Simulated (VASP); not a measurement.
# CaSi3F2 (an interface model) in VASP: single point with r2SCAN

Aim: the single point of CaSi3F2 (an interface model) with r2SCAN.

All numbers are computed with VASP 6.6.1; they aren't measurements. Logs are shortened: lines on timing, memory, paths and dates and some standing lists are left out, and cuts for length are marked.

## 1. The cell of the first run

The cell holds layers of an interface, 12 atoms: a = 3.849 Å, b = 3.849 Å, c = 15.257 Å, α = 90.00°, β = 90.00°, γ = 120.00°.

## 2. Single point, r2SCAN

The input, POSCAR:

```
CaSi3F2
1.0
    3.8492788677      0.0000000000      0.0000000000
   -1.9246394338      3.3335732856      0.0000000000
    0.0000000000      0.0000000000     15.2574186131
Si F Ca
6 4 2
Direct
    0.3333333333      0.6666666667      0.0327709433
    0.0000000000      1.0000000000      0.0842692195
    0.0000000000      1.0000000000      0.2387640483
   -0.3333333333      1.3333333333      0.2902623245
   -0.3333333333      1.3333333333      0.4447571533
   -0.6666666667      1.6666666667      0.4962554295
   -0.6666666667      1.6666666667      0.6102983122
   -0.3333333333      1.3333333333      0.7131082283
   -1.0000000000      2.0000000000      0.8159181445
   -0.6666666667      1.6666666667      0.9187280607
   -1.0000000000      1.0000000000      0.6617032702
   -1.3333333333      1.3333333333      0.8673231026
```

The input, INCAR.step1:

```
ALGO     = Normal         # electronic algorithm
EDIFF    = 1E-4           # SCF threshold, eV
ENCUT    = 520            # plane-wave cutoff, eV
GGA      = PE             # functional
ISMEAR   = 0              # smearing method
LASPH    = T              # aspherical terms in the spheres
LCHARG   = F              # write CHGCAR
LREAL    = F              # projectors in reciprocal space
LWAVE    = T              # write WAVECAR
NBANDS   = 48             # bands
NELM     = 100            # most SCF steps
PREC     = Accurate       # precision mode
SIGMA    = 0.05           # smearing width, eV
```

The input, INCAR.step2:

```
ALGO     = Normal         # electronic algorithm
EDIFF    = 1E-6           # SCF threshold, eV
ENCUT    = 520            # plane-wave cutoff, eV
ISIF     = 2              # what is computed and relaxed
ISMEAR   = 0              # smearing method
ISTART   = 1            
LASPH    = T              # aspherical terms in the spheres
LCHARG   = T              # write CHGCAR
LELF     = T              # ELF
LMIXTAU  = T            
LREAL    = F              # projectors in reciprocal space
LVHAR    = T            
LWAVE    = F              # write WAVECAR
METAGGA  = R2SCAN         # meta-GGA
NBANDS   = 48             # bands
NELM     = 100            # most SCF steps
PREC     = Accurate       # precision mode
SIGMA    = 0.05           # smearing width, eV
```

The input, KPOINTS:

```
k-points
0
Gamma
  9 9 2
```

Potentials or basis: VASP PAW PBE potentials, release 64 (Si, F, Ca_sv).

On the command line:

```sh
$ cat potpaw_PBE.64/Si/POTCAR potpaw_PBE.64/F/POTCAR potpaw_PBE.64/Ca_sv/POTCAR > POTCAR
$ cp INCAR.step1 INCAR
$ mpirun -np 1 vasp_std > vasp.out
$ cp INCAR.step2 INCAR
$ mpirun -np 1 vasp_std > vasp.out
```

OUTCAR:

```text
EDIFF = 1E-6
   ENCUT = 520
   ISIF = 2
   ISMEAR = 0
   ISTART = 1
   LASPH = T
   LREAL = F
   METAGGA = R2SCAN
   NELM = 100
   PREC = Accurate

 ion  position               nearest neighbor table
   1  0.333  0.667  0.033-  10 1.74   2 2.36   2 2.36   2 2.36
   2  0.000  0.000  0.084-   1 2.36   1 2.36   1 2.36   3 2.36
   3  0.000  0.000  0.239-   4 2.36   4 2.36   4 2.36   2 2.36
   4  0.667  0.333  0.290-   3 2.36   3 2.36   3 2.36   5 2.36
   5  0.667  0.333  0.445-   6 2.36   6 2.36   6 2.36   4 2.36
   6  0.333  0.667  0.496-   7 1.74   5 2.36   5 2.36   5 2.36
   7  0.333  0.667  0.610-   6 1.74  11 2.36  11 2.36  11 2.36
   8  0.667  0.333  0.713-  12 2.35  11 2.36  11 2.36  11 2.36
   9  0.000  0.000  0.816-  11 2.35  12 2.36  12 2.36  12 2.36
  10  0.333  0.667  0.919-   1 1.74  12 2.36  12 2.36  12 2.36
  11  0.000  0.000  0.662-   9 2.35   7 2.36   7 2.36   7 2.36   8 2.36   8 2.36   8 2.36
  12  0.667  0.333  0.867-   8 2.35  10 2.36   9 2.36  10 2.36   9 2.36   9 2.36  10 2.36

  LATTYP: Found a hexagonal cell.
 ALAT       =     3.8492788677
 C/A-ratio  =     3.9637083042

  Lattice vectors:

 A1 = (   3.8492788677,   0.0000000000,   0.0000000000)
 A2 = (  -1.9246394338,   3.3335732856,   0.0000000000)
 A3 = (   0.0000000000,   0.0000000000,  15.2574186131)

Analysis of symmetry for initial positions (statically):
=====================================================================
 Subroutine PRICEL returns:
 Original cell was already a primitive cell.

 Routine SETGRP: Setting up the symmetry group for a
 hexagonal supercell.

 Subroutine GETGRP returns: Found 12 space group operations
 (whereof  6 operations were pure point group operations)
 out of a pool of 24 trial point group operations.

The static configuration has the point symmetry C_3v.
 The point group associated with its full space group is D_3d.

Analysis of symmetry for dynamics (positions and initial velocities):
=====================================================================
 Subroutine PRICEL returns:
 Original cell was already a primitive cell.

 Routine SETGRP: Setting up the symmetry group for a
 hexagonal supercell.

 Subroutine GETGRP returns: Found 12 space group operations
 (whereof  6 operations were pure point group operations)
 out of a pool of 24 trial point group operations.

The dynamic configuration has the point symmetry C_3v.
 The point group associated with its full space group is D_3d.

 Subroutine INISYM returns: Found 12 space group operations
 (whereof  6 operations are pure point group operations),
 and found     1 'primitive' translations

----------------------------------------------------------------------------------------

                                     Primitive cell

  volume of cell :     195.7810

  direct lattice vectors                    reciprocal lattice vectors
     3.849278868  0.000000000  0.000000000     0.259788920  0.149989203  0.000000000
    -1.924639434  3.333573286  0.000000000     0.000000000  0.299978406  0.000000000
     0.000000000  0.000000000 15.257418613     0.000000000  0.000000000  0.065541887

  length of vectors
     3.849278868  3.849278868 15.257418613     0.299978406  0.299978406  0.065541887

  position of ions in fractional coordinates (direct lattice)
     0.333333333  0.666666667  0.032770943
     0.000000000  0.000000000  0.084269220
     0.000000000  0.000000000  0.238764048
     0.666666667  0.333333333  0.290262324
     0.666666667  0.333333333  0.444757153
     0.333333333  0.666666667  0.496255430
     0.333333333  0.666666667  0.610298312
     0.666666667  0.333333333  0.713108228
     0.000000000  0.000000000  0.815918145
     0.333333333  0.666666667  0.918728061
     0.000000000  0.000000000  0.661703270
     0.666666667  0.333333333  0.867323103

  ion indices of the primitive-cell ions
   primitive index   ion index
                 1           1
                 2           2
                 3           3
                 4           4
                 5           5
                 6           6
                 7           7
                 8           8
                 9           9
                10          10
                11          11
                12          12

----------------------------------------------------------------------------------------

 KPOINTS: k-points

Automatic generation of k-mesh.
 Grid dimensions read from file:
 generate k-points for:    9    9    2

 Generating k-lattice:

  Cartesian coordinates                     Fractional coordinates (reciprocal lattice)
     0.028865436  0.016665467  0.000000000     0.111111111 -0.000000000  0.000000000
     0.000000000  0.033330934  0.000000000     0.000000000  0.111111111  0.000000000
     0.000000000  0.000000000  0.032770943     0.000000000  0.000000000  0.500000000

  Length of vectors
     0.033330934  0.033330934  0.032770943

  Shift w.r.t. Gamma in fractional coordinates (k-lattice)
     0.000000000  0.000000000  0.000000000

 Subroutine IBZKPT returns following result:
 ===========================================

 Found     24 irreducible k-points:

 Following reciprocal coordinates:
            Coordinates               Weight
  0.000000  0.000000  0.000000      1.000000
  0.111111  0.000000  0.000000      6.000000
  0.222222 -0.000000  0.000000      6.000000
  0.333333  0.000000  0.000000      6.000000
  0.444444 -0.000000  0.000000      6.000000
  0.111111  0.111111  0.000000      6.000000
[... 16 lines left out ...]
  0.333333  0.222222  0.500000     12.000000
  0.333333  0.333333  0.500000      2.000000
   k-points           NKPTS =     24   k-points in BZ     NKDIM =     24   number of bands    NBANDS=     48
   number of dos      NEDOS =    301   number of ions     NIONS =     12
   total plane-waves  NPLWV = 108000
   dimension x,y,z NGX =    30 NGY =   30 NGZ =  120
   dimension x,y,z NGXF=    60 NGYF=   60 NGZF=  240
   ions per type =               6   4   2
   NGX,Y,Z   is equivalent  to a cutoff of  12.96, 12.96, 13.08 a.u.
   NGXF,Y,Z  is equivalent  to a cutoff of  25.91, 25.91, 26.15 a.u.
 SYSTEM =  unknown system
   PREC   = accura    normal or accurate (medium, high low for compatibility)
   ISTART =      1    job   : 0-new  1-cont  2-samecut
   ICHARG =      0    charge: 1-file 2-atom 10-const
   ISPIN  =      1    spin polarized calculation?
   LNONCOLLINEAR =      F non collinear calculations
   LSORBIT =      F    spin-orbit coupling
   LASPH  =      T    aspherical Exc in radial PAW
   ENCUT  =  520.0 eV  38.22 Ry    6.18 a.u.   7.16  7.16 28.37*2*pi/ulx,y,z
   NELM   =    100;   NELMIN=  2; NELMDL=  0     # of ELM steps
   EDIFF  = 0.1E-05   stopping-criterion for ELM
   LREAL  =      F    real-space projection
   EDIFFG = 0.1E-04   stopping-criterion for IOM
   NSW    =      0    number of steps for IOM
   IBRION =     -1    ionic relax: 0-MD 1-quasi-New 2-CG
   NFREE  =      0    steps in history (QN), initial steepest desc. (CG)
   ISIF   =      2    stress and relaxation
   ISYM   =      2    0-nonsym 1-usesym 2-fastsym
   POTIM  = 0.5000    time-step for ionic-motion
   TEBEG  =    0.0;   TEEND  =   0.0 temperature during run
   PSTRESS=    0.0 pullay stress
   NELECT =      72.0000    total number of electrons
   NUPDOWN=      -1.0000    fix difference up-down
   EMIN   =  10.00;   EMAX   =-10.00  energy-range for DOS
   EFERMI =   0.00;   METHOD = LEGACY
   ISMEAR =     0;   SIGMA  =   0.05  broadening in eV -4-tet -1-fermi 0-gaus
   EFERMI_NEDOS =   21; number of points for ismear=-14 and -15
   IALGO  =     38    algorithm
   IMIX   =      4    mixing-type and parameters
     AMIX     =   0.40;   BMIX     =  1.00
     AMIX_MAG =   1.60;   BMIX_MAG =  1.00
  volume/ion in A,a.u.               =      16.32       110.10
  Fermi-wavevector in a.u.,A,eV,Ry     =   1.172903  2.216466 18.717562  1.375702
  Thomas-Fermi vector in A             =   2.309325
   LORBIT       =      0    0 simple, 1 ext, 2 COOP (PROOUT), +10 PAW based schemes
   METAGGA = R2SCAN    functional components
   LHFCALC =     F    Hartree Fock is set to
   AEXX    =    0.0000 exact exchange contribution
   IVDW    =     0    specifies the selected vdW correction
   LEPSILON=     F    determine dielectric tensor
   LRPA    =     F    only Hartree local field effects (RPA)
 non-spin polarized calculation
 Gauss-broadening in eV      SIGMA  =   0.05
  energy-cutoff  :      520.00
  volume of cell :      195.78
 maximum number of plane-waves:      5319
 NGX is ok and might be reduce to    30
   NGX = 15   NGY = 15   NGZ = 57

 number of electron      71.9999974 magnetization

 Free energy of the ion-electron system (eV)
  ---------------------------------------------------
  ext. energy  EPLUGINS =         0.00000000
  ---------------------------------------------------
  free energy    TOTEN  =       -99.17463190 eV

  energy without entropy =      -99.16441135  energy(sigma->0) =      -99.16952162

 E-fermi :   7.0697     XC(G=0): -10.2301

 val. band max:        7.0694321091   @ k =   0.4444   0.1111   0.0000
 cond. band min:       7.0818967348   @ k =   0.2222   0.2222   0.0000
 fundamental gap:      0.0124646257
 Fermi energy:         7.0696877896

 k-point     1 :       0.0000    0.0000    0.0000
  band No.  band energies     occupation
      1     -38.3038      2.00000
      2     -38.2855      2.00000
      3     -23.7991      2.00000
      4     -23.7920      2.00000
      5     -22.2486      2.00000
      6     -21.6595      2.00000
[... 40 lines left out ...]
     47       9.6031      0.00000
     48       9.7590      0.00000
[... 1171 lines left out ...]
     47      10.2027      0.00000
     48      10.2027      0.00000

------------------------ aborting loop because EDIFF is reached ----------------------------------------

  FORCE on cell =-STRESS in cart. coord.  units (eV):
  Direction    XX          YY          ZZ          XY          YZ          ZX
  --------------------------------------------------------------------------------------
  -------------------------------------------------------------------------------------
  Total        2.1585298      2.1585298      7.1222071      0.0000000      0.0000000      0.0000000
  in kB       17.6643712     17.6643712     58.2847226      0.0000000      0.0000000      0.0000000
  external PRESSURE =      31.2044883 kB  Pullay stress =       0.0000000 kB

 VOLUME and BASIS-vectors are now :
 -----------------------------------------------------------------------------
  energy-cutoff  :      520.00
  volume of cell :      195.78
      direct lattice vectors                 reciprocal lattice vectors
     3.849278868  0.000000000  0.000000000     0.259788920  0.149989203  0.000000000
    -1.924639434  3.333573286  0.000000000     0.000000000  0.299978406  0.000000000
     0.000000000  0.000000000 15.257418613     0.000000000  0.000000000  0.065541887

 POSITION                                       TOTAL-FORCE (eV/Angst)
 -----------------------------------------------------------------------------------
     -0.00000      2.22238      0.50000        -0.000000      0.000000      3.152403
      0.00000      0.00000      1.28573        -0.000000      0.000000     -1.048657
      0.00000      0.00000      3.64292         0.000000     -0.000000      0.400232
      1.92464      1.11119      4.42865        -0.000000      0.000000     -0.400232
      1.92464      1.11119      6.78585         0.000000     -0.000000      1.048657
     -0.00000      2.22238      7.57158         0.000000     -0.000000     -3.152403
     -0.00000      2.22238      9.31158         0.000000     -0.000000      2.062167
      1.92464      1.11119     10.88019         0.000000      0.000000     -0.019433
      0.00000      0.00000     12.44880        -0.000000     -0.000000      0.019433
     -0.00000      2.22238     14.01742        -0.000000      0.000000     -2.062167
      0.00000      0.00000     10.09588         0.000000     -0.000000     -0.098337
      1.92464      1.11119     13.23311         0.000000      0.000000      0.098337
 -----------------------------------------------------------------------------------
    total drift:                                0.000000     -0.000000      0.000620

  FREE ENERGIE OF THE ION-ELECTRON SYSTEM (eV)
  ---------------------------------------------------
  free  energy   TOTEN  =       -99.1746318996 eV

  energy  without entropy=      -99.1644113470  energy(sigma->0) =      -99.16952162
```

Wall time 16 min (1 thread of Intel Xeon Platinum 8124M at 3.00GHz (Skylake/Cascade Lake), shared host); peak memory 0.47 GiB.

What came out:

```
Free energy            : -99.1746 eV
Pressure               : 3.1 GPa
Largest force          : 3.152 eV/Å
Band gap on the k mesh : zero (band 36 reaches 7.15 eV, above the bottom of band 37 at 6.74 eV)
```

Forces on the atoms (eV/Å):
```
Si   0.000  0.000  3.152
Si   0.000  0.000 -1.049
Si   0.000  0.000  0.400
Si   0.000  0.000 -0.400
Si   0.000  0.000  1.049
Si   0.000  0.000 -3.152
F    0.000  0.000  2.062
F    0.000  0.000 -0.019
F    0.000  0.000  0.019
F    0.000  0.000 -2.062
Ca   0.000  0.000 -0.098
Ca   0.000  0.000  0.098
```

Stress tensor (GPa, compression positive):
```
1.77 0.00 0.00
0.00 1.77 0.00
0.00 0.00 5.83
```

Levels at points of the mesh, in eV from the Fermi level:
| k point | band 33 | band 34 | band 35 | band 36 | band 37 | band 38 | band 39 | band 40 |
| --- | --- | --- | --- | --- | --- | --- | --- | --- |
| (0.00, 0.00, 0.00) | -1.92 | -1.27 | -1.27 | -0.88 | -0.25 | 1.02 | 1.20 | 1.37 |
| (0.00, 0.00, 0.50) | -1.92 | -1.27 | -1.27 | -1.19 | 0.10 | 0.94 | 1.31 | 1.31 |

Caveat: the PAW data sets were made with another functional, which shifts forces and pressure a little.
